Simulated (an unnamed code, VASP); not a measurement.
# ZrO2: VASP beside the unnamed code

One calculation is typed for both programs; each brings its own data sets and cutoff. How far apart do they land? The cell comes out of the VASP series on this material, whose earlier steps may have relaxed, scaled or displaced it; both programs get it as it stands.

Program: the unnamed code. Level of theory: plane waves, with VASP 6.6.1 beside it; relaxation of cell and atoms at r2SCAN. Results are calculated unless marked as measured.

## 1. Starting point

The structure is cubic, space group Fm-3m (No. 225). Conventional cell: a = 5.090 Å, b = 5.090 Å, c = 5.090 Å, α = 90.00°, β = 90.00°, γ = 90.00°. Zr has 8 O at 2.20 Å nearest. Nearest to O lie 4 Zr at 2.20 Å. Farther neighbours and most contacts between anions are not listed.

## 2. The unnamed code: relaxation of cell and atoms, r2SCAN

The unnamed code runs on its default PAW (the set named soft_2) files.

The relaxed volume is the usual yardstick between codes: its relative difference is about their pressure difference at one cell divided by the bulk modulus.

File input.yaml:

```yaml
crystal:
  lattice:
    - [0.0, 2.5452312522, 2.5452312522]
    - [2.5452312522, 0.0, 2.5452312522]
    - [2.5452312522, 2.5452312522, 0.0]
  atoms:
    - { symbol: Zr, position: [0.0, 0.0, 0.0] }
    - { symbol: O, position: [0.75, 0.75, 0.75] }
    - { symbol: O, position: [0.25, 0.25, 0.25] }
hamiltonian:
  xc: r2scan
  pseudopotentials: { kind: paw }
kpoints:
  mp_grid: { grid: [8, 8, 8] }
scf:
  occupations: { method: gaussian, width: 0.03 }
relax:
  f_tol: 0.01
  max_steps: 60
  cell: { stress_tol: 0.05 }
output:
  forces: true
  stress: true
  write_density: true
  write_potential: true
  elf: true
  volumetric_format: npy
```

On the command line:

```console
$ dft run input.yaml --threads 4 --pin off --max-ram 9216MiB --backend cpu --events-out ev --progress --plain --runs-dir out
```

Numbers of over 12 decimals in the logs are rounded to 6 here.

The program printed:

```text
Engine: dft, aarch64-unknown-linux-gnu
Pseudopotentials: kind: paw
Pseudopotential: Zr, paw, valence charge 12, recommended cutoff 500 eV (meta_gga), Zr.paw
Pseudopotential: O, paw, valence charge 6, recommended cutoff 500 eV (meta_gga), O.paw
Functional definition: r2SCAN
  parameter k0 = 0.174
  parameter k1 = 0.065
  parameter a1 = 4.9479
  exchange = r2scan_x(k0 = k0, k1 = k1, a1 = a1)
  correlation = r2scan_c
Crystal: 3 atoms, lattice volume = 32.977 Å³
Basis set: ecut = 500 eV, 869 PW (Γ), exchange–correlation on 108×108×108 points (64 copies of the dense FFT grid, shifted against one another)
Bands: 16, of which v1, the nominal top of the filled ones, is band 12 counted from 1 (11 counted from 0)
Symmetry: 48 space group operations
Space group: Fm-3m (ITA 225), of the structure as read, at distance tolerance 3.2e-5 Å
k-points: 29 of 512
Non-local potential: Zr, projectors of the file, l = 0: 3, l = 1: 2, l = 2: 2, l = 3: 2
Non-local potential: O, projectors of the file, l = 0: 2, l = 1: 2, l = 2: 1
PAW form: soft (Blöchl's): semilocal exchange-correlation on the pseudo side does not see the compensation charge
PAW frozen core: Zr, regenerated for the run's functional (the file was generated under x = pbe(κ = 0.804, μ = 0.219515), c = pbe(β = 0.066725))
PAW frozen core: O, regenerated for the run's functional (the file was generated under x = pbe(κ = 0.804, μ = 0.219515), c = pbe(β = 0.066725))
PAW one-centre angular grid: Zr, 590 points (default); XC on 160 Gauss nodes
PAW one-centre angular grid: O, 302 points (default); XC on 160 Gauss nodes
Initial density: superposition of atomic densities (neutral atoms: chi_scale 0, normalization atom), corrected by the library's trained network
Initial wavefunctions: pseudopotential atomic-orbital guess
Functional: x = r2scan, c = r2scan; τ floored in thin density (d = 2e-4 eV/Å³)
SCF iter   1: F=—  HF=-5337.993788 eV  |F-HF|=—  |Δ(HF+E_count)|=         —  Δρ=1.64e-2  dr2=1.08e-1  dr2_τ=1.93e-1  ethr=1.77e-3  ⟨swp⟩=6.2  Hψ=2307  notcnv=0
preconditioner: auto → none  [insulator: Δε(μ)=4.234 eV  Ē_g=18.384 eV  σ=0.030 eV  W_gap=1.00  n_scr=14 (ndim 8)  ℏωp=30.3 eV  f_vac=0.025  D(μ)=0.00/eV (n_scr^D=0)  ε∞_Penn≈3.7]
SCF iter   2: F=—  HF=-5338.065489 eV  |F-HF|=—  |Δ(HF+E_count)|=   7.17e-2  Δρ=1.22e-2  dr2=2.77e-2  dr2_τ=1.03e-2  ethr=4.51e-4  ⟨swp⟩=2.7  Hψ=1063  notcnv=0
SCF iter   3: F=—  HF=-5338.059038 eV  |F-HF|=—  |Δ(HF+E_count)|=   6.45e-3  Δρ=3.33e-3  dr2=1.61e-3  dr2_τ=2.24e-4  ethr=1.15e-4  ⟨swp⟩=2.0  Hψ=781  notcnv=0
SCF iter   4: F=—  HF=-5338.059369 eV  |F-HF|=—  |Δ(HF+E_count)|=   3.30e-4  Δρ=7.90e-4  dr2=7.94e-5  dr2_τ=1.96e-5  ethr=6.71e-6  ⟨swp⟩=2.3  Hψ=788  notcnv=0
SCF iter   5: F=—  HF=-5338.059380 eV  |F-HF|=—  |Δ(HF+E_count)|=   1.13e-5  Δρ=9.29e-5  dr2=6.99e-7  dr2_τ=2.41e-7  ethr=3.31e-7  ⟨swp⟩=2.0  Hψ=652  notcnv=0
SCF iter   6: F=-5338.059381 eV  HF=-5338.059381 eV  |F-HF|=3.84e-9  |Δ(HF+E_count)|=   1.35e-6  Δρ=1.29e-5  dr2=1.82e-8  dr2_τ=1.04e-8  ethr=4.17e-10  ⟨swp⟩=8.7  Hψ=2957  notcnv=0
SCF 1 converged in 6 iterations: F = -5338.059381 eV  dr2 = 1.82e-8
  greatest PAW one-centre occupation: 0.990 electrons in one spin orbital (limit 2), on the Zr atom at site 0 (counted from 0), in its partial waves of l = 1
relax step   1: F+E_penalty+E_count = -5338.05938123 eV  Δ(F+E_penalty+E_count) = +0.000e0 eV  max|allowed force component| = 3.855e-18 eV/Å  Δτ_max = 0.0000 Å  P = -0.171 GPa  Ω = 32.977 Å³  (6 SCF iters, dr2 threshold 1.00e-7 eV, accepted)
[...]
relax step   2: F+E_penalty+E_count = -5338.05941562 eV  Δ(F+E_penalty+E_count) = -3.439e-5 eV  max|allowed force component| = 6.361e-18 eV/Å  Δτ_max = 0.0000 Å  P = +0.036 GPa  Ω = 32.950 Å³  energy of the carried Pulay correction = +2.310e-5 eV  (4 SCF iters, dr2 threshold 7.32e-8 eV, accepted)
[...]
relax step   3: F+E_penalty+E_count = -5338.05940100 eV  Δ(F+E_penalty+E_count) = +1.461e-5 eV  max|allowed force component| = 4.915e-18 eV/Å  Δτ_max = 0.0000 Å  P = +0.036 GPa  Ω = 32.950 Å³  stress off target by 3.59e-2 GPa  SCF on the basis re-selected at this cell (its energy is not comparable with the rows above)  (4 SCF iters)
basis re-selected at this cell: Δ(F+E_penalty+E_count) = +1.461e-5 eV, ΔP = -0.000 GPa vs the last step (what re-selecting the basis moved, of the pressure what is left beyond the Pulay correction that the steps carried, after the strain that the cell walked since its last selection, with what the two solves' SCF thresholds leave and, on support functions, any second-order correction that the steps lacked; it is no m [...]
SCF converged after 4 iterations
Free energy (F): -5338.059401 eV
Harris-Foulkes:  -5338.059401 eV  (|F-HF|=2.73e-12)
Internal energy: -5338.059401 eV  (E = F + TS)
E sigma→0 (E₀):  -5338.059401 eV
Fermi energy:    13.790211 eV
--- Per-component energies (eV) ---
  E_band       = -80.310088
  E_kinetic    = 689.436000
  E_local      = -1139.305167  (includes V_loc(G=0)·N_el)
  E_nonlocal   = 169.277189
  E_hartree    = 376.823689
  E_xc         = -305.743646
  E_vxc        = -426.454573  (∫ρ·V_xc dr)
  E_paw        = -3289.493683  (= ΣΔE_a)
  E_vpaw       = -152.709727  (= ΣTr[D̂ρ^β])
  E_aug_tail   = 0.001927  (compensation charges beyond the density's cutoff)
  E_vtau       = 25.796865  (kinetic-family band-sum trace: ∫τ·v_τ [+ j·A + Jᵃ·Aᵃ] dr)
  E_ewald      = -1838.827087
  E_core_change = -0.228623  (= ΣΔE_core)
  E_smearing   = -0.000000  (= −TS)
  E_closure    = 0.000000  (closes the sum)
  Σ components = -5338.059401   (vs F -5338.059401, Δ=0.00e0)
--- Forces (eV/Å), atoms counted from 1 ---
  atom   1  Zr    -0.00000000     0.00000000    -0.00000000
  atom   2  O      0.00000000    -0.00000000     0.00000000
  atom   3  O      0.00000000     0.00000000    -0.00000000
  max |Σ_I F_I| component: 6.94e-18 eV/Å
--- Stress (GPa, compression-positive) ---
        0.035918      -0.000000      -0.000000
       -0.000000       0.035918      -0.000000
       -0.000000      -0.000000       0.035918
  P = ⅓ Tr σ = 0.0359 GPa (0.359 kbar)
--- Band table (eV; the first three rows and the last of 29) ---
  k-point 0: bands = [... 8 lower, 6.5283, 11.2975, 11.2975, 11.2975, 15.7337, 15.7337, 19.0368, 21.8183]
  k-point 1: bands = [... 8 lower, 6.9500, 10.9338, 11.0320, 11.0320, 16.0038, 16.0038, 19.4908, 21.2965]
  k-point 2: bands = [... 8 lower, 7.9463, 10.2015, 10.5475, 10.5475, 16.3991, 16.3991, 19.1938, 21.1466]
  k-point 28: bands = [... 8 lower, 9.4253, 9.4253, 10.4688, 11.6341, 16.7616, 16.9504, 18.6829, 18.6829]
--- Relaxed structure (2 steps of the walk, 2 accepted, 1 SCFs on fresh bases) ---
  F+E_penalty+E_count = -5338.05940100 eV   max|allowed force component| = 4.915e-18 eV/Å   (the final SCF, on the basis selected at the relaxed cell)
  cell:  # Å, volume = 32.9504 Å³
    - [0, 2.544546, 2.544546]
    - [2.544546, 0, 2.544546]
    - [2.544546, 2.544546, 0]
  atoms:
    - { symbol: Zr, position: [0, 0, 0] }
    - { symbol: O, position: [0.75, 0.75, 0.75] }
    - { symbol: O, position: [0.25, 0.25, 0.25] }
```

Wall time 3.5 s (4 threads of Arm Neoverse V1, shared host); peak memory 0.42 GiB; 9.4 s of CPU time.

## 3. VASP: relaxation of cell and atoms, r2SCAN

The same cell, functional, mesh and smearing now go to VASP, with its own data sets and cutoff.

Lines of VASP's logs that name or quote its potential files are left out.

File INCAR:

```
SYSTEM = ZrO2
PREC = Accurate
ENCUT = 560
EDIFF = 1E-07
NELM = 100
ISMEAR = 0
SIGMA = 0.03
LREAL = .FALSE.
ALGO = Normal
METAGGA = R2SCAN
LASPH = .TRUE.
NBANDS = 18
LORBIT = 11
LWAVE = .FALSE.
LCHARG = .FALSE.
KPAR = 4
IBRION = 2
NSW = 50
ISIF = 3
EDIFFG = -0.002
```

File POSCAR:

```
ZrO2
1.0
    0.0000000000      2.5452312522      2.5452312522
    2.5452312522      0.0000000000      2.5452312522
    2.5452312522      2.5452312522      0.0000000000
Zr O
1 2
Direct
    0.0000000000      0.0000000000      0.0000000000
    0.7500000000      0.7500000000      0.7500000000
    0.2500000000      0.2500000000      0.2500000000
```

File KPOINTS:

```
Automatic mesh
0
Gamma
8 8 8
0 0 0
```

The projector-augmented-wave data sets are Zr_sv and O (PBE family, release 64).

On the command line:

```console
$ mpirun -np 4 vasp_std
```

The program printed:

```text
[banner, memory and clock lines left out]
running    4 mpi-ranks, on    1 nodes
 distrk:  each k-point on    1 cores,    4 groups
 distr:  one band on    1 cores,    1 groups

 POSCAR found type information on POSCAR ZrO
 POSCAR found :  2 types and       3 ions
|                                                                             |
|               ----> ADVICE to this user running VASP <----                  |
|                                                                             |
|     You enforced a specific xc type in the INCAR file but a different       |
|     [... a line on the potential file left out ...]
|     I HOPE YOU KNOW WHAT YOU ARE DOING!                                     |
|                                                                             |

 LDA part: xc-table for (None), standard interpolation
 POSCAR, INCAR and KPOINTS ok, starting setup
 FFT: planning ... GRIDC
 FFT: planning ... GRID_SOFT
 FFT: planning ... GRID
 WAVECAR not read
 entering main loop
       N       E                     dE             d eps       ncg     rms          rms(c)
DAV:   1     0.172446455105E+03    0.17245E+03   -0.15295E+04  1044   0.147E+03
DAV:   2    -0.511478630573E+02   -0.22359E+03   -0.21792E+03  1274   0.380E+02
DAV:   3    -0.615378748774E+02   -0.10390E+02   -0.10348E+02  1518   0.767E+01
DAV:   4    -0.618836166736E+02   -0.34574E+00   -0.34534E+00  1492   0.108E+01
DAV:   5    -0.618889816337E+02   -0.53650E-02   -0.53641E-02  1372   0.126E+00    0.249E+01
DAV:   6    -0.456609493569E+02    0.16228E+02   -0.15125E+01  1286   0.386E+01    0.694E+00
DAV:   7    -0.458297931044E+02   -0.16884E+00   -0.14022E+00  1262   0.960E+00    0.455E+00
DAV:   8    -0.458841204806E+02   -0.54327E-01   -0.52911E-01  1100   0.561E+00    0.152E+00
DAV:   9    -0.458575388341E+02    0.26582E-01   -0.15484E-01  1108   0.289E+00    0.574E-01
DAV:  10    -0.458579616964E+02   -0.42286E-03   -0.13216E-02  1072   0.115E+00    0.468E-01
DAV:  11    -0.458578763226E+02    0.85374E-04   -0.48993E-03  1114   0.589E-01    0.855E-02
DAV:  12    -0.458577786149E+02    0.97708E-04   -0.50077E-04  1232   0.192E-01    0.583E-02
DAV:  13    -0.458577743496E+02    0.42652E-05   -0.36101E-05  1178   0.548E-02    0.256E-03
DAV:  14    -0.458577742244E+02    0.12521E-06   -0.98894E-07  1510   0.673E-03    0.860E-04
DAV:  15    -0.458577742350E+02   -0.10595E-07   -0.39049E-08   562   0.195E-03
   1 F= -.45857774E+02 E0= -.45857774E+02  d E =-.458578E+02
 curvature:   0.00 expect dE= 0.000E+00 dE for cont linesearch  0.000E+00
 trial: gam= 0.00000 g(F)=  0.279E-50 g(S)=  0.156E-04 ort = 0.000E+00 (trialstep = 0.100E+01)
 search vector abs. value=  0.156E-04
 bond charge predicted
       N       E                     dE             d eps       ncg     rms          rms(c)
DAV:   1    -0.458578670686E+02   -0.92844E-04   -0.34548E-03  1110   0.578E-01    0.109E-01
DAV:   2    -0.458577895721E+02    0.77497E-04   -0.29335E-04  1208   0.143E-01    0.437E-02
DAV:   3    -0.458577713154E+02    0.18257E-04   -0.45940E-05  1340   0.599E-02    0.795E-03
DAV:   4    -0.458577702157E+02    0.10997E-05   -0.85098E-06  1720   0.212E-02    0.829E-03
DAV:   5    -0.458577699796E+02    0.23606E-06   -0.46829E-07  1316   0.491E-03    0.312E-03
DAV:   6    -0.458577693561E+02    0.62352E-06   -0.69760E-07  1448   0.405E-03    0.736E-04
DAV:   7    -0.458577693149E+02    0.41194E-07   -0.10693E-08   538   0.948E-04
   2 F= -.45857769E+02 E0= -.45857769E+02  d E =0.492009E-05
 trial-energy change:    0.000005  1 .order    0.000004   -0.000016    0.000024
 step:   0.3699(harm=  0.3923)  dis= 0.00000  next Energy=   -45.857777 (dE=-0.285E-05)
 bond charge predicted
       N       E                     dE             d eps       ncg     rms          rms(c)
DAV:   1    -0.458578151798E+02   -0.45824E-04   -0.13733E-03  1110   0.365E-01    0.689E-02
DAV:   2    -0.458577827873E+02    0.32393E-04   -0.11617E-04  1208   0.898E-02    0.275E-02
DAV:   3    -0.458577752474E+02    0.75399E-05   -0.18205E-05  1340   0.377E-02    0.499E-03
DAV:   4    -0.458577754725E+02   -0.22517E-06   -0.33595E-06  1720   0.133E-02    0.521E-03
DAV:   5    -0.458577762699E+02   -0.79738E-06   -0.16946E-07   874   0.309E-03    0.193E-03
DAV:   6    -0.458577770013E+02   -0.73138E-06   -0.37317E-07  1322   0.292E-03    0.555E-04
DAV:   7    -0.458577770111E+02   -0.97552E-08   -0.69448E-09   528   0.731E-04
   3 F= -.45857777E+02 E0= -.45857777E+02  d E =-.277605E-05
 curvature:  -0.20 expect dE=-0.187E-08 dE for cont linesearch -0.187E-08
 trial: gam=-0.02414 g(F)=  0.264E-49 g(S)=  0.956E-08 ort = 0.386E-06 (trialstep = 0.874E+00)
 search vector abs. value=  0.106E-09
 reached required accuracy - stopping structural energy minimisation
```

Hardware: 4 MPI ranks of AMD EPYC 9R45 (Zen 5), shared host.

OUTCAR, selected parts (step 3):

```text
ion  position               nearest neighbor table
   1  0.000  0.000  0.000-   2 2.20   2 2.20   2 2.20   2 2.20   3 2.20   3 2.20   3 2.20   3 2.20

  LATTYP: Found a face centered cubic cell.
 ALAT       =     5.0904625044

 Subroutine GETGRP returns: Found 48 space group operations
 (whereof 48 operations were pure point group operations)

The static configuration has the point symmetry O_h .

 Found     29 irreducible k-points:

   k-points           NKPTS =     29   k-points in BZ     NKDIM =     29   number of bands    NBANDS=     18

   dimension x,y,z NGX =    28 NGY =   28 NGZ =   28
   dimension x,y,z NGXF=    56 NGYF=   56 NGZF=   56

   ENCUT  =  560.0 eV  41.16 Ry    6.42 a.u.   6.95  6.95  6.95*2*pi/ulx,y,z

   NELECT =      24.0000    total number of electrons

 k-points in reciprocal lattice and weights: Automatic mesh
   0.00000000  0.00000000  0.00000000       0.002
   0.12500000  0.00000000  0.00000000       0.016
   0.25000000  0.00000000  0.00000000       0.016
   0.37500000  0.00000000  0.00000000       0.016
   0.50000000  0.00000000  0.00000000       0.008
   0.12500000  0.12500000  0.00000000       0.012
   0.25000000  0.12500000  0.00000000       0.047
   0.37500000  0.12500000  0.00000000       0.047
   0.50000000  0.12500000  0.00000000       0.047
[...]
-0.37500000  0.50000000  0.12500000       0.023
  -0.25000000  0.50000000  0.25000000       0.012

 average (electrostatic) potential at core
       1 -81.2601       2 -70.1804       3 -70.1804

 E-fermi :   7.2069

 k-point     1 :       0.0000    0.0000    0.0000
  band No.  band energies     occupation
    ...
      8       1.5925      2.00000
      9       1.5925      2.00000
     10       6.3586      2.00000
     11       6.3586      2.00000
     12       6.3586      2.00000
     13      10.7769      0.00000
     14      10.7769      0.00000
     15      14.0800      0.00000
     16      16.8725      0.00000
     17      16.8726      0.00000
    ...

 k-point     2 :       0.1250    0.0000    0.0000
  band No.  band energies     occupation
    ...
      8       1.7458      2.00000
      9       2.0133      2.00000
     10       5.9938      2.00000
     11       6.0923      2.00000
     12       6.0923      2.00000
     13      11.0483      0.00000
     14      11.0483      0.00000
     15      14.5356      0.00000
     16      16.3488      0.00000
     17      16.6372      0.00000
    ...

 k-point     3 :       0.2500    0.0000    0.0000
  band No.  band energies     occupation
    ...
      8       2.1239      2.00000
      9       3.0080      2.00000
     10       5.2588      2.00000
     11       5.6067      2.00000
     12       5.6067      2.00000
     13      11.4460      0.00000
     14      11.4460      0.00000
     15      14.2434      0.00000
     16      16.1991      0.00000
     17      16.1991      0.00000
    ...

  Total        0.0004451      0.0004451      0.0004451      0.0000000      0.0000000     -0.0000000
  in kB        0.0216186      0.0216186      0.0216186      0.0000000      0.0000000     -0.0000000
  external PRESSURE =       0.0216186 kB  Pullay stress =       0.0000000 kB

  energy-cutoff  :      560.00
  volume of cell :       32.99
      direct lattice vectors                 reciprocal lattice vectors
    -0.000000000  2.545503480  2.545503480    -0.196424795  0.196424795  0.196424795
     2.545503480 -0.000000000  2.545503480     0.196424795 -0.196424795  0.196424795
     2.545503480  2.545503480  0.000000000     0.196424795  0.196424795 -0.196424795

 POSITION                                       TOTAL-FORCE (eV/Angst)
 -----------------------------------------------------------------------------------
      0.00000      0.00000      0.00000        -0.000000      0.000000      0.000000
      3.81826      3.81826      3.81826         0.000000      0.000000      0.000000
      1.27275      1.27275      1.27275        -0.000000     -0.000000     -0.000000
 -----------------------------------------------------------------------------------
    total drift:                                0.000000      0.000000      0.000000

  FREE ENERGIE OF THE ION-ELECTRON SYSTEM (eV)
  ---------------------------------------------------
  free  energy   TOTEN  =       -45.8577770111 eV

  energy  without entropy=      -45.8577770111  energy(sigma->0) =      -45.85777701

 reached required accuracy - stopping structural energy minimisation

 total charge
# of ion       s       p       d       tot
------------------------------------------
    1        2.161   6.051   1.235   9.447
    2        1.567   3.570   0.000   5.137
    3        1.567   3.570   0.000   5.137
--------------------------------------------------
tot          5.295  13.191   1.235  19.722

[... 3 further parts left out ...]
```

CONTCAR:

```
ZrO2
   1.00000000000000
    -0.0000000000000000    2.5455034796648919    2.5455034796648919
     2.5455034796648919   -0.0000000000000000    2.5455034796648919
     2.5455034796648919    2.5455034796648919    0.0000000000000000
  Zr              O
     1     2
Direct
     0.0000000000000000    0.0000000000000000    0.0000000000000000
     0.7500000000000000    0.7500000000000000    0.7500000000000000
     0.2500000000000000    0.2500000000000000    0.2500000000000000
```

## 4. Comparison

Known differences besides the PAW data sets themselves: VASP keeps PBE cores, the unnamed code makes them for the functional; both relaxations stop at a tolerance, which leaves soft axes loose, and VASP keeps its plane-wave basis; the cutoff is 500 eV in the unnamed code and 560 eV in VASP; the unnamed code adds a Pulay correction to the stress that steers its cell, VASP none. Total energies have different zeros and are not compared.

Both answers:

| quantity | unnamed code | VASP | difference |
| --- | --- | --- | --- |
| volume (Å³) | 32.95 | 32.99 | -0.11 % |
| edge a after relaxation, in the typed setting (Å) | 3.599 | 3.600 | -0.04 % |

The walks stopped with 0.04 GPa left in the unnamed code and 0.00 GPa in VASP; each walk ends within a tolerance, so the volume difference is uncertain by about these residues over the bulk modulus, most in soft cells.

## 5. Results

* difference in volume (relaxation of cell and atoms, r2SCAN): -0.11 %

In words: The difference in volume is -0.11 % (relaxation of cell and atoms, r2SCAN), within the 1.2 % picked in this series as the mark of a large difference, as far as the stopping tolerances let one tell. How closely two codes agree says nothing of how well the functional describes the real material.

[Lines on the potential files, build, host, timing and source positions are cut from VASP's logs without a mark.]

[Logs are printed without paths, hosts, clocks, repeated set-up lines and the standing remarks that a program may print on its own settings, such as how far it seeks lower states.]

[Hosts, paths, dates, database ids (printed as entryN), source tags and the programs' standing remarks are cut or masked in the printed files.]
